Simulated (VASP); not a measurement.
# ScIn (P4/mmm) in VASP: single point with r2SCAN

Aim: the single point of ScIn with r2SCAN.

Program: VASP 6.6.1. These are calculated values, not measurements. Logs are shortened: lines on timing, memory, paths and dates and some standing lists are left out, and cuts for length are marked.

## (1) The cell of the first run

Symmetry: P4/mmm, No. 123, tetragonal system. Conventional cell: a = 3.376 Å, b = 3.376 Å, c = 4.628 Å, α = 90.00°, β = 90.00°, γ = 90.00°. Sc (site symmetry 4/mmm) has 8 In at 3.32 Å and 4 Sc at 3.38 Å within 4.4 Å. Within 4.4 Å of In (site symmetry 4/mmm) lie 8 Sc at 3.32 Å and 4 In at 3.38 Å.

## (2) Single point, r2SCAN, collinear spin (26.38 Å³/atom)

Contents of POSCAR:

```
ScIn
1.0
    3.3761665476      0.0000000000      0.0000000000
    0.0000000000      3.3761665476      0.0000000000
    0.0000000000      0.0000000000      4.6281618350
Sc In
1 1
Direct
    0.0000000000      0.0000000000      0.0000000000
    0.5000000000      0.5000000000      0.5000000000
```

Contents of INCAR.step1:

```
PREC = Accurate
ENCUT = 520
ISMEAR = -1
SIGMA = 0.05
LREAL = False
LASPH = True
NELM = 150
ISPIN = 2
MAGMOM = 1 0
LMAXMIX = 4
NBANDS = 23
GGA = PE
ALGO = Normal
EDIFF = 1E-4
LWAVE = True
LCHARG = False
```

Contents of INCAR.step2:

```
PREC = Accurate
ENCUT = 520
EDIFF = 1E-6
ISMEAR = -1
SIGMA = 0.05
LREAL = False
LASPH = True
NELM = 150
ALGO = Normal
ISIF = 2
LWAVE = False
LCHARG = True
ISPIN = 2
MAGMOM = 1 0
LORBIT = 11
LMAXMIX = 4
METAGGA = R2SCAN
LMIXTAU = True
LELF = True
LVHAR = True
NBANDS = 23
ISTART = 1
```

Contents of KPOINTS:

```
regular mesh
0
Gamma
  10 10 8
```

Potentials or basis: VASP PAW PBE potentials, release 64 (Sc_sv, In_d).

Run with:

```sh
$ cat potpaw_PBE.64/Sc_sv/POTCAR potpaw_PBE.64/In_d/POTCAR > POTCAR
$ cp INCAR.step1 INCAR
$ mpirun -np 1 vasp_std > vasp.out
$ cp INCAR.step2 INCAR
$ mpirun -np 1 vasp_std > vasp.out
```

OUTCAR:

```text
PREC = Accurate
   ENCUT = 520
   EDIFF = 1E-6
   ISMEAR = -1
   LREAL = False
   LASPH = True
   NELM = 150
   ISIF = 2
   ISPIN = 2
   LORBIT = 11
   METAGGA = R2SCAN
   ISTART = 1

 ion  position               nearest neighbor table
   1  0.000  0.000  0.000-   2 3.32   2 3.32   2 3.32   2 3.32   2 3.32   2 3.32   2 3.32   2 3.32

   2  0.500  0.500  0.500-   1 3.32   1 3.32   1 3.32   1 3.32   1 3.32   1 3.32   1 3.32   1 3.32

  LATTYP: Found a simple tetragonal cell.
 ALAT       =     3.3761665476
 C/A-ratio  =     1.3708333904

  Lattice vectors:

 A1 = (   3.3761665476,   0.0000000000,   0.0000000000)
 A2 = (   0.0000000000,   3.3761665476,   0.0000000000)
 A3 = (   0.0000000000,   0.0000000000,   4.6281618350)

Analysis of symmetry for initial positions (statically):
=====================================================================
 Subroutine PRICEL returns:
 Original cell was already a primitive cell.

 Routine SETGRP: Setting up the symmetry group for a
 simple tetragonal supercell.

 Subroutine GETGRP returns: Found 16 space group operations
 (whereof 16 operations were pure point group operations)
 out of a pool of 16 trial point group operations.

The static configuration has the point symmetry D_4h.

Analysis of symmetry for dynamics (positions and initial velocities):
=====================================================================
 Subroutine PRICEL returns:
 Original cell was already a primitive cell.

 Routine SETGRP: Setting up the symmetry group for a
 simple tetragonal supercell.

 Subroutine GETGRP returns: Found 16 space group operations
 (whereof 16 operations were pure point group operations)
 out of a pool of 16 trial point group operations.

The dynamic configuration has the point symmetry D_4h.

Analysis of structural, dynamic, and magnetic symmetry:
=====================================================================
 Subroutine PRICEL returns:
 Original cell was already a primitive cell.

 Routine SETGRP: Setting up the symmetry group for a
 simple tetragonal supercell.

 Subroutine GETGRP returns: Found 16 space group operations
 (whereof 16 operations were pure point group operations)
 out of a pool of 16 trial point group operations.

The overall configuration has the point symmetry D_4h.

 Subroutine INISYM returns: Found 16 space group operations
 (whereof 16 operations are pure point group operations),
 and found     1 'primitive' translations

----------------------------------------------------------------------------------------

                                     Primitive cell

  volume of cell :      52.7541

  direct lattice vectors                    reciprocal lattice vectors
     3.376166548  0.000000000  0.000000000     0.296193919  0.000000000  0.000000000
     0.000000000  3.376166548  0.000000000     0.000000000  0.296193919  0.000000000
     0.000000000  0.000000000  4.628161835     0.000000000  0.000000000  0.216068503

  length of vectors
     3.376166548  3.376166548  4.628161835     0.296193919  0.296193919  0.216068503

  position of ions in fractional coordinates (direct lattice)
     0.000000000  0.000000000  0.000000000
     0.500000000  0.500000000  0.500000000

  ion indices of the primitive-cell ions
   primitive index   ion index
                 1           1
                 2           2

----------------------------------------------------------------------------------------

 KPOINTS: regular mesh

Automatic generation of k-mesh.
 Grid dimensions read from file:
 generate k-points for:   10   10    8

 Generating k-lattice:

  Cartesian coordinates                     Fractional coordinates (reciprocal lattice)
     0.029619392  0.000000000  0.000000000     0.100000000  0.000000000  0.000000000
     0.000000000  0.029619392  0.000000000     0.000000000  0.100000000  0.000000000
     0.000000000  0.000000000  0.027008563     0.000000000  0.000000000  0.125000000

  Length of vectors
     0.029619392  0.029619392  0.027008563

  Shift w.r.t. Gamma in fractional coordinates (k-lattice)
     0.000000000  0.000000000  0.000000000

 Subroutine IBZKPT returns following result:
 ===========================================

 Found    105 irreducible k-points:

 Following reciprocal coordinates:
            Coordinates               Weight
  0.000000  0.000000  0.000000      1.000000
  0.100000  0.000000  0.000000      4.000000
  0.200000  0.000000  0.000000      4.000000
  0.300000  0.000000  0.000000      4.000000
  0.400000  0.000000  0.000000      4.000000
  0.500000  0.000000  0.000000      2.000000
[... 16 lines left out ...]
  0.100000  0.000000  0.125000      8.000000
  0.200000  0.000000  0.125000      8.000000
 [... further k-points ...]
   k-points           NKPTS =    105   k-points in BZ     NKDIM =    105   number of bands    NBANDS=     23
   number of dos      NEDOS =    301   number of ions     NIONS =      2
   total plane-waves  NPLWV =  28224
   dimension x,y,z NGX =    28 NGY =   28 NGZ =   36
   dimension x,y,z NGXF=    56 NGYF=   56 NGZF=   72
   ions per type =               1   1
   NGX,Y,Z   is equivalent  to a cutoff of  13.79, 13.79, 12.93 a.u.
   NGXF,Y,Z  is equivalent  to a cutoff of  27.57, 27.57, 25.86 a.u.
 SYSTEM =  unknown system
   PREC   = accura    normal or accurate (medium, high low for compatibility)
   ISTART =      1    job   : 0-new  1-cont  2-samecut
   ICHARG =      0    charge: 1-file 2-atom 10-const
   ISPIN  =      2    spin polarized calculation?
   LNONCOLLINEAR =      F non collinear calculations
   LSORBIT =      F    spin-orbit coupling
   LASPH  =      T    aspherical Exc in radial PAW
   ENCUT  =  520.0 eV  38.22 Ry    6.18 a.u.   6.28  6.28  8.61*2*pi/ulx,y,z
   NELM   =    150;   NELMIN=  2; NELMDL=  0     # of ELM steps
   EDIFF  = 0.1E-05   stopping-criterion for ELM
   LREAL  =      F    real-space projection
   EDIFFG = 0.1E-04   stopping-criterion for IOM
   NSW    =      0    number of steps for IOM
   IBRION =     -1    ionic relax: 0-MD 1-quasi-New 2-CG
   NFREE  =      0    steps in history (QN), initial steepest desc. (CG)
   ISIF   =      2    stress and relaxation
   ISYM   =      2    0-nonsym 1-usesym 2-fastsym
   POTIM  = 0.5000    time-step for ionic-motion
   TEBEG  =    0.0;   TEEND  =   0.0 temperature during run
   PSTRESS=    0.0 pullay stress
   NELECT =      24.0000    total number of electrons
   NUPDOWN=      -1.0000    fix difference up-down
   EMIN   =  10.00;   EMAX   =-10.00  energy-range for DOS
   EFERMI =   0.00;   METHOD = LEGACY
   ISMEAR =    -1;   SIGMA  =   0.05  broadening in eV -4-tet -1-fermi 0-gaus
   EFERMI_NEDOS =   21; number of points for ismear=-14 and -15
   IALGO  =     38    algorithm
   IMIX   =      4    mixing-type and parameters
     AMIX     =   0.40;   BMIX     =  1.00
     AMIX_MAG =   1.60;   BMIX_MAG =  1.00
  volume/ion in A,a.u.               =      26.38       178.00
  Fermi-wavevector in a.u.,A,eV,Ry     =   1.259099  2.379352 21.569723  1.585330
  Thomas-Fermi vector in A             =   2.392676
   LORBIT       =     11    0 simple, 1 ext, 2 COOP (PROOUT), +10 PAW based schemes
   METAGGA = R2SCAN    functional components
   LHFCALC =     F    Hartree Fock is set to
   AEXX    =    0.0000 exact exchange contribution
   IVDW    =     0    specifies the selected vdW correction
   LEPSILON=     F    determine dielectric tensor
   LRPA    =     F    only Hartree local field effects (RPA)
 spin polarized calculation
  energy-cutoff  :      520.00
  volume of cell :       52.75
 maximum number of plane-waves:      1465
 NGX is ok and might be reduce to    28
   NGX = 13   NGY = 13   NGZ = 17

 number of electron      23.9999992 magnetization       0.4996785

 Free energy of the ion-electron system (eV)
  ---------------------------------------------------
  ext. energy  EPLUGINS =         0.00000000
  ---------------------------------------------------
  free energy    TOTEN  =       -34.83923223 eV

  energy without entropy =      -34.82958204  energy(sigma->0) =      -34.83440713

 E-fermi :   5.3760     XC(G=0): -10.6699

 val. band max:        5.3734426303   @ k =   0.1000   0.1000   0.0000
 cond. band min:       5.3848207819   @ k =   0.5000   0.4000   0.5000
 fundamental gap:      0.0113781516
 Fermi energy:         5.3760047102

 spin component 1

 k-point     1 :       0.0000    0.0000    0.0000
  band No.  band energies     occupation
      1     -47.0026      1.00000
      2     -24.6504      1.00000
      3     -24.5655      1.00000
      4     -24.5655      1.00000
      5      -9.5317      1.00000
      6      -9.3443      1.00000
[... 15 lines left out ...]
     22      17.6309      0.00000
     23      19.9296      0.00000
[... 575 lines left out ...]
      1     -46.9975      1.00000
      2     -24.6453      1.00000
      3     -24.6249      1.00000
      4     -24.5609      1.00000
      5      -9.4699      1.00000
      6      -9.2937      1.00000
[... 15 lines left out ...]
     22      17.9172      0.00000
     23      19.0449      0.00000

 [... further k-points ...]

 spin component 2

 k-point     1 :       0.0000    0.0000    0.0000
  band No.  band energies     occupation
      1     -46.6409      1.00000
      2     -24.4447      1.00000
      3     -24.1274      1.00000
      4     -24.1274      1.00000
      5      -9.5330      1.00000
      6      -9.3505      1.00000
[... 15 lines left out ...]
     22      18.0229      0.00000
     23      19.9691      0.00000
[... 575 lines left out ...]
      1     -46.6368      1.00000
      2     -24.4400      1.00000
      3     -24.1761      1.00000
      4     -24.1229      1.00000
      5      -9.4716      1.00000
      6      -9.2999      1.00000
[... 15 lines left out ...]
     22      18.2814      0.00000
     23      19.4419      0.00000

 [... further k-points ...]

------------------------ aborting loop because EDIFF is reached ----------------------------------------

  FORCE on cell =-STRESS in cart. coord.  units (eV):
  Direction    XX          YY          ZZ          XY          YZ          ZX
  --------------------------------------------------------------------------------------
  -------------------------------------------------------------------------------------
  Total       -2.7187961     -2.7187961     -2.8499638      0.0000000      0.0000000      0.0000000
  in kB      -82.5716506    -82.5716506    -86.5552995      0.0000000      0.0000000      0.0000000
  external PRESSURE =     -83.8995335 kB  Pullay stress =       0.0000000 kB

 VOLUME and BASIS-vectors are now :
 -----------------------------------------------------------------------------
  energy-cutoff  :      520.00
  volume of cell :       52.75
      direct lattice vectors                 reciprocal lattice vectors
     3.376166548  0.000000000  0.000000000     0.296193919  0.000000000  0.000000000
     0.000000000  3.376166548  0.000000000     0.000000000  0.296193919  0.000000000
     0.000000000  0.000000000  4.628161835     0.000000000  0.000000000  0.216068503

 POSITION                                       TOTAL-FORCE (eV/Angst)
 -----------------------------------------------------------------------------------
      0.00000      0.00000      0.00000         0.000000      0.000000      0.000000
      1.68808      1.68808      2.31408         0.000000      0.000000      0.000000
 -----------------------------------------------------------------------------------
    total drift:                                0.000000      0.000000      0.000000

  FREE ENERGIE OF THE ION-ELECTRON SYSTEM (eV)
  ---------------------------------------------------
  free  energy   TOTEN  =       -34.8392322274 eV

  energy  without entropy=      -34.8295820359  energy(sigma->0) =      -34.83440713

 total charge

# of ion       s       p       d       tot
------------------------------------------
    1        2.168   6.076   0.966   9.210
    2        0.873   0.735   9.822  11.430
--------------------------------------------------
tot          3.042   6.810  10.788  20.640

 magnetization (x)

# of ion       s       p       d       tot
------------------------------------------
    1        0.023   0.016   0.326   0.366
    2       -0.010  -0.028   0.007  -0.032
--------------------------------------------------
tot          0.013  -0.012   0.333   0.334
```

Run time: 20 min. Hardware: 1 thread of Intel Xeon 8259CL, shared host; peak memory 0.32 GiB.

What came out:

| Quantity | Value |
| --- | --- |
| Free energy | -34.8392 eV |
| Pressure | -8.4 GPa |
| Net moment | 0.50 μB per cell |
| Site moments | Sc +0.37; In -0.03 μB |
| Valence electrons inside the program's atomic spheres | Sc 9.21; In 11.43 |

Levels at points of the mesh, in eV from the Fermi level:
Spin up:
```tsv
k point	band 9	band 10	band 11	band 12	band 13	band 14	band 15	band 16
(0.00, 0.00, 0.00)	-14.58	-8.33	-0.98	-0.59	-0.38	2.23	2.23	3.01
(0.50, 0.00, 0.00)	-14.53	-5.22	-3.86	-0.84	-0.06	1.82	2.34	3.30
(0.50, 0.50, 0.00)	-14.44	-3.09	-1.08	-1.08	0.75	0.82	0.82	2.57
(0.00, 0.00, 0.50)	-14.58	-7.21	-4.80	-0.56	1.21	1.69	1.69	3.00
(0.50, 0.00, 0.50)	-14.51	-4.94	-2.47	-1.69	-1.08	1.88	2.03	2.26
(0.50, 0.50, 0.50)	-14.44	-1.71	-1.71	-1.52	-1.22	2.12	2.95	2.95
```
Spin down:
| k point | band 8 | band 9 | band 10 | band 11 | band 12 | band 13 | band 14 | band 15 | band 16 | band 17 |
| --- | --- | --- | --- | --- | --- | --- | --- | --- | --- | --- |
| (0.00, 0.00, 0.00) | -14.60 | -14.58 | -8.29 | -0.45 | -0.20 | 0.91 | 2.42 | 2.42 | 3.07 | 5.02 |
| (0.50, 0.00, 0.00) | -14.59 | -14.53 | -5.25 | -3.65 | -0.76 | 1.02 | 1.91 | 2.54 | 3.99 | 4.83 |
| (0.50, 0.50, 0.00) | -14.56 | -14.44 | -3.22 | -0.89 | -0.89 | 0.92 | 1.07 | 1.07 | 2.66 | 4.03 |
| (0.00, 0.00, 0.50) | -14.60 | -14.58 | -7.29 | -4.34 | 0.96 | 1.62 | 1.83 | 1.83 | 3.07 | 7.94 |
| (0.50, 0.00, 0.50) | -14.60 | -14.52 | -5.01 | -2.50 | -1.49 | 0.17 | 2.13 | 2.19 | 2.46 | 3.12 |
| (0.50, 0.50, 0.50) | -14.52 | -14.44 | -1.64 | -1.64 | -1.59 | -1.37 | 2.43 | 3.71 | 3.93 | 3.93 |

Caveat: the cell stands under tension; a moment this small can come from the mesh or the smearing; the PAW data sets were made with another functional, which shifts forces and pressure a little; spin-orbit coupling is left out, which moves the levels of the heavy elements.
